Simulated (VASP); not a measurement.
# Li7Ge4O12 (a cell with a defect) in VASP: a series of runs, part 2 of 2

VASP 6.6.1. Earlier steps stand in the parts before.

## (3) Single point, PBE

INCAR reads:

```
PREC = Accurate
ENCUT = 520
EDIFF = 1E-6
ISMEAR = 1
SIGMA = 0.15
LREAL = Auto
LASPH = T
NELM = 80
ALGO = Normal
ISIF = 2
LWAVE = F
LCHARG = F
GGA = PE
NBANDS = 92
```

KPOINTS reads:

```
regular mesh
0
Gamma
  2 3 3
```

POSCAR reads:

```
Li7Ge4O12
1.0
    0.0000000000     10.8541320000      0.0000000000
    4.7696000000     -2.7135330000      0.0000000000
    0.0000000000      0.0000000000     -4.7953440000
Ge O Li
4 12 7
Direct
    0.0885422465     -0.0105488930      0.4937139025
    0.4171763184      0.0275157246      0.0027078349
    0.5940133697      0.0114059879      0.4988755760
    0.8990890226     -0.0293599044      0.0003622264
    0.0643428932      0.0027035810      0.1227932761
    0.4361452076      0.0217095773      0.6247718620
    0.2255562650      0.3102425780      0.6098555182
    0.2757614040      0.7178673264      0.1143404936
    0.0921920229      0.6848092083      0.5806190338
    0.4233873928      0.3316814827      0.1110985990
    0.5758891890      0.0161598457      0.1203723862
    0.9239190440     -0.0275230627      0.6213331098
    0.7457837027      0.3155258303      0.5908766921
    0.7487853196      0.6672138125      0.0952196547
    0.5801671002      0.6955501510      0.5951274820
    0.9196083162      0.2969873784      0.0812396358
    0.1442716765      0.4180910349      0.9369123466
    0.2562920503      0.6683334032      0.4909950152
    0.4077868356      0.3609940037      0.5042140877
    0.7656667186      0.3516185844      0.9904793066
    0.7361828730      0.6422980963      0.4940571521
    0.5776325270      0.6631025663      0.9931174906
    0.9234943510      0.3476304093      0.4856206353
```

Potentials or basis: VASP PAW PBE potentials, release 64 (Ge_d, O, Li_sv).

Launch:

```sh
cat potpaw_PBE.64/Ge_d/POTCAR potpaw_PBE.64/O/POTCAR potpaw_PBE.64/Li_sv/POTCAR > POTCAR
mpirun -np 1 vasp_std > vasp.out
```

OUTCAR:

```text
PREC = Accurate
   ENCUT = 520
   EDIFF = 1E-6
   ISMEAR = 1
   LREAL = Auto
   LASPH = T
   NELM = 80
   ISIF = 2
   GGA = PE

 ion  position               nearest neighbor table
   1  0.089  0.989  0.494-   7 1.74   9 1.74   5 1.80  12 1.85
   2  0.417  0.028  0.003-  10 1.72   8 1.72   6 1.83  11 1.84
   3  0.594  0.011  0.499-  13 1.72  15 1.73  11 1.83   6 1.84
   4  0.899  0.971  0.000-  14 1.72  16 1.74   5 1.81  12 1.84  17 2.60
   5  0.064  0.003  0.123-   1 1.80   4 1.81  17 2.19
   6  0.436  0.022  0.625-   2 1.83   3 1.84  18 2.06  19 2.11
   7  0.226  0.310  0.610-   1 1.74  18 1.91  19 1.92  17 2.03
   8  0.276  0.718  0.114-   2 1.72  17 1.77  18 1.82
   9  0.092  0.685  0.581-   1 1.74  18 1.88  23 1.91
  10  0.423  0.332  0.111-   2 1.72  22 1.85  19 1.91
  11  0.576  0.016  0.120-   3 1.83   2 1.84  22 2.04  20 2.07
  12  0.924  0.972  0.621-   4 1.84   1 1.85  21 2.04  23 2.16
  13  0.746  0.316  0.591-   3 1.72  21 1.90  23 1.92  20 1.93
  14  0.749  0.667  0.095-   4 1.72  20 1.90  22 1.91  21 1.92
  15  0.580  0.696  0.595-   3 1.73  19 1.91  22 1.92  21 1.92
  16  0.920  0.297  0.081-   4 1.74  20 1.89  23 1.96
  17  0.144  0.418  0.937-   8 1.77   7 2.03   5 2.19  18 2.51   4 2.60
  18  0.256  0.668  0.491-   8 1.82   9 1.88   7 1.91   6 2.06  17 2.51
  19  0.408  0.361  0.504-  10 1.91  15 1.91   7 1.92   6 2.11
  20  0.766  0.352  0.990-  16 1.89  14 1.90  13 1.93  11 2.07
  21  0.736  0.642  0.494-  13 1.90  14 1.92  15 1.92  12 2.04
  22  0.578  0.663  0.993-  10 1.85  14 1.91  15 1.92  11 2.04
  23  0.923  0.348  0.486-   9 1.91  13 1.92  16 1.96  12 2.16

  Warning from LATTYP: Monoclinic adjustment (A1->A3, A2->A1, A3->A2)!
  Warning from LATTYP: Got some problem with cell dimensions!
  Tried to take original basis but could not verify dimensions!
  LATTYP: Found a simple monoclinic cell.
 ALAT       =     5.4874716858
 B/A-ratio  =     0.8738712971
 C/A-ratio  =     1.7193634410
 COS(beta)  =    -0.0127341773

  Lattice vectors:

 A1 = (   4.7696000000,  -2.7135330000,   0.0000000000)
 A2 = (   0.0000000000,   0.0000000000,   4.7953440000)
 A3 = (  -4.7696000000,  -8.1405990000,   0.0000000000)

Analysis of symmetry for initial positions (statically):
=====================================================================
 Subroutine PRICEL returns:
 Original cell was already a primitive cell.

 Routine SETGRP: Setting up the symmetry group for a
 simple monoclinic supercell.

 Subroutine GETGRP returns: Found  1 space group operations
 (whereof  1 operations were pure point group operations)
 out of a pool of  4 trial point group operations.

The static configuration has the point symmetry C_1 .

Analysis of symmetry for dynamics (positions and initial velocities):
=====================================================================
 Subroutine PRICEL returns:
 Original cell was already a primitive cell.

 Routine SETGRP: Setting up the symmetry group for a
 simple monoclinic supercell.

 Subroutine GETGRP returns: Found  1 space group operations
 (whereof  1 operations were pure point group operations)
 out of a pool of  4 trial point group operations.

The dynamic configuration has the point symmetry C_1 .

 Subroutine INISYM returns: Found  1 space group operations
[... 102 lines left out ...]
  0.000000  0.333333  0.333333      2.000000
  0.000000 -0.333333  0.333333      2.000000
  0.500000  0.333333  0.333333      2.000000
  0.500000 -0.333333  0.333333      2.000000
   k-points           NKPTS =     10   k-points in BZ     NKDIM =     10   number of bands    NBANDS=     92
   number of dos      NEDOS =    301   number of ions     NIONS =     23
   total plane-waves  NPLWV = 127008
   dimension x,y,z NGX =    84 NGY =   42 NGZ =   36
   dimension x,y,z NGXF=   168 NGYF=   84 NGZF=   72
   ions per type =               4  12   7
   NGX,Y,Z   is equivalent  to a cutoff of  12.87, 12.72, 12.48 a.u.
   NGXF,Y,Z  is equivalent  to a cutoff of  25.73, 25.45, 24.96 a.u.
 SYSTEM =  unknown system
   PREC   = accura    normal or accurate (medium, high low for compatibility)
   ISTART =      0    job   : 0-new  1-cont  2-samecut
   ICHARG =      2    charge: 1-file 2-atom 10-const
   ISPIN  =      1    spin polarized calculation?
   LNONCOLLINEAR =      F non collinear calculations
   LSORBIT =      F    spin-orbit coupling
   LASPH  =      T    aspherical Exc in radial PAW
   ENCUT  =  520.0 eV  38.22 Ry    6.18 a.u.  20.18 10.20  8.92*2*pi/ulx,y,z
   NELM   =     80;   NELMIN=  2; NELMDL= -5     # of ELM steps
   EDIFF  = 0.1E-05   stopping-criterion for ELM
   LREAL  =      T    real-space projection
   EDIFFG = 0.1E-04   stopping-criterion for IOM
   NSW    =      0    number of steps for IOM
   IBRION =     -1    ionic relax: 0-MD 1-quasi-New 2-CG
   NFREE  =      0    steps in history (QN), initial steepest desc. (CG)
   ISIF   =      2    stress and relaxation
   ISYM   =      2    0-nonsym 1-usesym 2-fastsym
   POTIM  = 0.5000    time-step for ionic-motion
   TEBEG  =    0.0;   TEEND  =   0.0 temperature during run
   PSTRESS=    0.0 pullay stress
   NELECT =     149.0000    total number of electrons
   NUPDOWN=      -1.0000    fix difference up-down
   EMIN   =  10.00;   EMAX   =-10.00  energy-range for DOS
   EFERMI =   0.00;   METHOD = LEGACY
   ISMEAR =     1;   SIGMA  =   0.15  broadening in eV -4-tet -1-fermi 0-gaus
   EFERMI_NEDOS =   21; number of points for ismear=-14 and -15
   IALGO  =     38    algorithm
   IMIX   =      4    mixing-type and parameters
     AMIX     =   0.40;   BMIX     =  1.00
     AMIX_MAG =   1.60;   BMIX_MAG =  1.00
  volume/ion in A,a.u.               =      10.79        72.84
  Fermi-wavevector in a.u.,A,eV,Ry     =   1.380929  2.609577 25.945828  1.906965
  Thomas-Fermi vector in A             =   2.505760
   LORBIT       =      0    0 simple, 1 ext, 2 COOP (PROOUT), +10 PAW based schemes
   GGA     = PE    functional components
   LHFCALC =     F    Hartree Fock is set to
   AEXX    =    0.0000 exact exchange contribution
   IVDW    =     0    specifies the selected vdW correction
   LEPSILON=     F    determine dielectric tensor
   LRPA    =     F    only Hartree local field effects (RPA)
 non-spin polarized calculation
 Methfessel and Paxton  Order N= 1 SIGMA  =   0.15
  energy-cutoff  :      520.00
  volume of cell :      248.25
 maximum number of plane-waves:      6703
 NGX is ok and might be reduce to    84
   NGX = 41   NGY = 21   NGZ = 17

 number of electron     148.9999986 magnetization

 Free energy of the ion-electron system (eV)
  ---------------------------------------------------
  ext. energy  EPLUGINS =         0.00000000
  ---------------------------------------------------
  free energy    TOTEN  =      -132.27337986 eV

  energy without entropy =     -132.26709430  energy(sigma->0) =     -132.27128468

 E-fermi :   1.2725     XC(G=0):  -9.8971

 val. band max:        1.2716014321   @ k =   0.0000   0.3333   0.0000
 cond. band min:       1.2743725108   @ k =   0.5000  -0.3333   0.3333
 fundamental gap:      0.0027710786
 Fermi energy:         1.2724818836

 k-point     1 :       0.0000    0.0000    0.0000
  band No.  band energies     occupation
      1     -41.1424      2.00000
      2     -40.7056      2.00000
      3     -40.6392      2.00000
      4     -40.6077      2.00000
      5     -40.5773      2.00000
      6     -40.5384      2.00000
[... 879 lines left out ...]
     85       9.9867      0.00000
     86      10.0904      0.00000
 [bands above 86 left out]

------------------------ aborting loop because EDIFF is reached ----------------------------------------

  FORCE on cell =-STRESS in cart. coord.  units (eV):
  Direction    XX          YY          ZZ          XY          YZ          ZX
  --------------------------------------------------------------------------------------
  -------------------------------------------------------------------------------------
  Total        9.4676118      5.8434826      7.5815270      2.1758052     -0.4455654     -0.2417195
  in kB       61.1018274     37.7125163     48.9294624     14.0421552     -2.8755786     -1.5600027
  external PRESSURE =      49.2479354 kB  Pullay stress =       0.0000000 kB

 VOLUME and BASIS-vectors are now :
 -----------------------------------------------------------------------------
  energy-cutoff  :      520.00
  volume of cell :      248.25
      direct lattice vectors                 reciprocal lattice vectors
     0.000000000 10.854132000  0.000000000     0.052415297  0.092130812  0.000000000
     4.769600000 -2.713533000  0.000000000     0.209661188  0.000000000  0.000000000
     0.000000000  0.000000000 -4.795344000     0.000000000  0.000000000 -0.208535613

 POSITION                                       TOTAL-FORCE (eV/Angst)
 -----------------------------------------------------------------------------------
      4.71929     -1.72386     -2.36753        -0.032746      0.064957     -0.009045
      0.13124      4.45342     -0.01298        -0.010643     -0.047884     -0.012399
      0.05440      6.41655     -2.39228         0.005344      0.034735      0.000318
      4.62956      7.12497     -0.00174         0.010060     -0.005862      0.003740
      0.01289      0.69105     -0.58884         0.033313     -0.026521      0.014316
      0.10355      4.67507     -2.99600         0.003681      0.005048     -0.005414
[... 15 lines left out ...]
      3.16273      4.47035     -4.76234         0.016934     -0.004276     -0.002789
      1.65806      9.08042     -2.32872        -0.006201      0.011996      0.001769
 -----------------------------------------------------------------------------------
    total drift:                               -0.004407     -0.000339      0.013487

  FREE ENERGIE OF THE ION-ELECTRON SYSTEM (eV)
  ---------------------------------------------------
  free  energy   TOTEN  =      -132.2733798647 eV

  energy  without entropy=     -132.2670942980  energy(sigma->0) =     -132.27128468
```

Wall time 11 min (1 thread of Intel Xeon Platinum 8259CL at 2.50GHz (Skylake/Cascade Lake), shared host); peak memory 0.43 GiB.

Results:

- Free energy: -132.2734 eV
- Largest force: 0.092 eV/Å
- Band gap on the k mesh: none (metal or under the smearing width)

Forces on the atoms (eV/Å):
```
Ge  -0.033  0.065 -0.009
Ge  -0.011 -0.048 -0.012
Ge   0.005  0.035  0.000
Ge   0.010 -0.006  0.004
O    0.033 -0.027  0.014
O    0.004  0.005 -0.005
O   -0.007 -0.003  0.012
O    0.078  0.043  0.020
O    0.029 -0.023 -0.004
O   -0.039 -0.002  0.013
O    0.002  0.009  0.001
O    0.001 -0.011 -0.009
O   -0.023 -0.026 -0.010
O    0.022  0.000  0.009
O    0.029 -0.011 -0.002
O   -0.025  0.026 -0.006
Li  -0.062 -0.044  0.015
Li   0.006  0.003 -0.022
Li  -0.011 -0.001 -0.008
Li  -0.022  0.000  0.004
Li   0.001  0.008 -0.003
Li   0.017 -0.004 -0.003
Li  -0.006  0.012  0.002
```

Caveat: the k mesh is coarse (spacing up to 0.44 Å⁻¹), so the values aren't converged; the cutoff is under 1.25 times the usual one of these potentials, so pressure, stress and relaxed cells hold a basis-set (Pulay) error; an odd number of electrons without spin polarisation forces a metal; a magnetic or distorted state may lie lower.
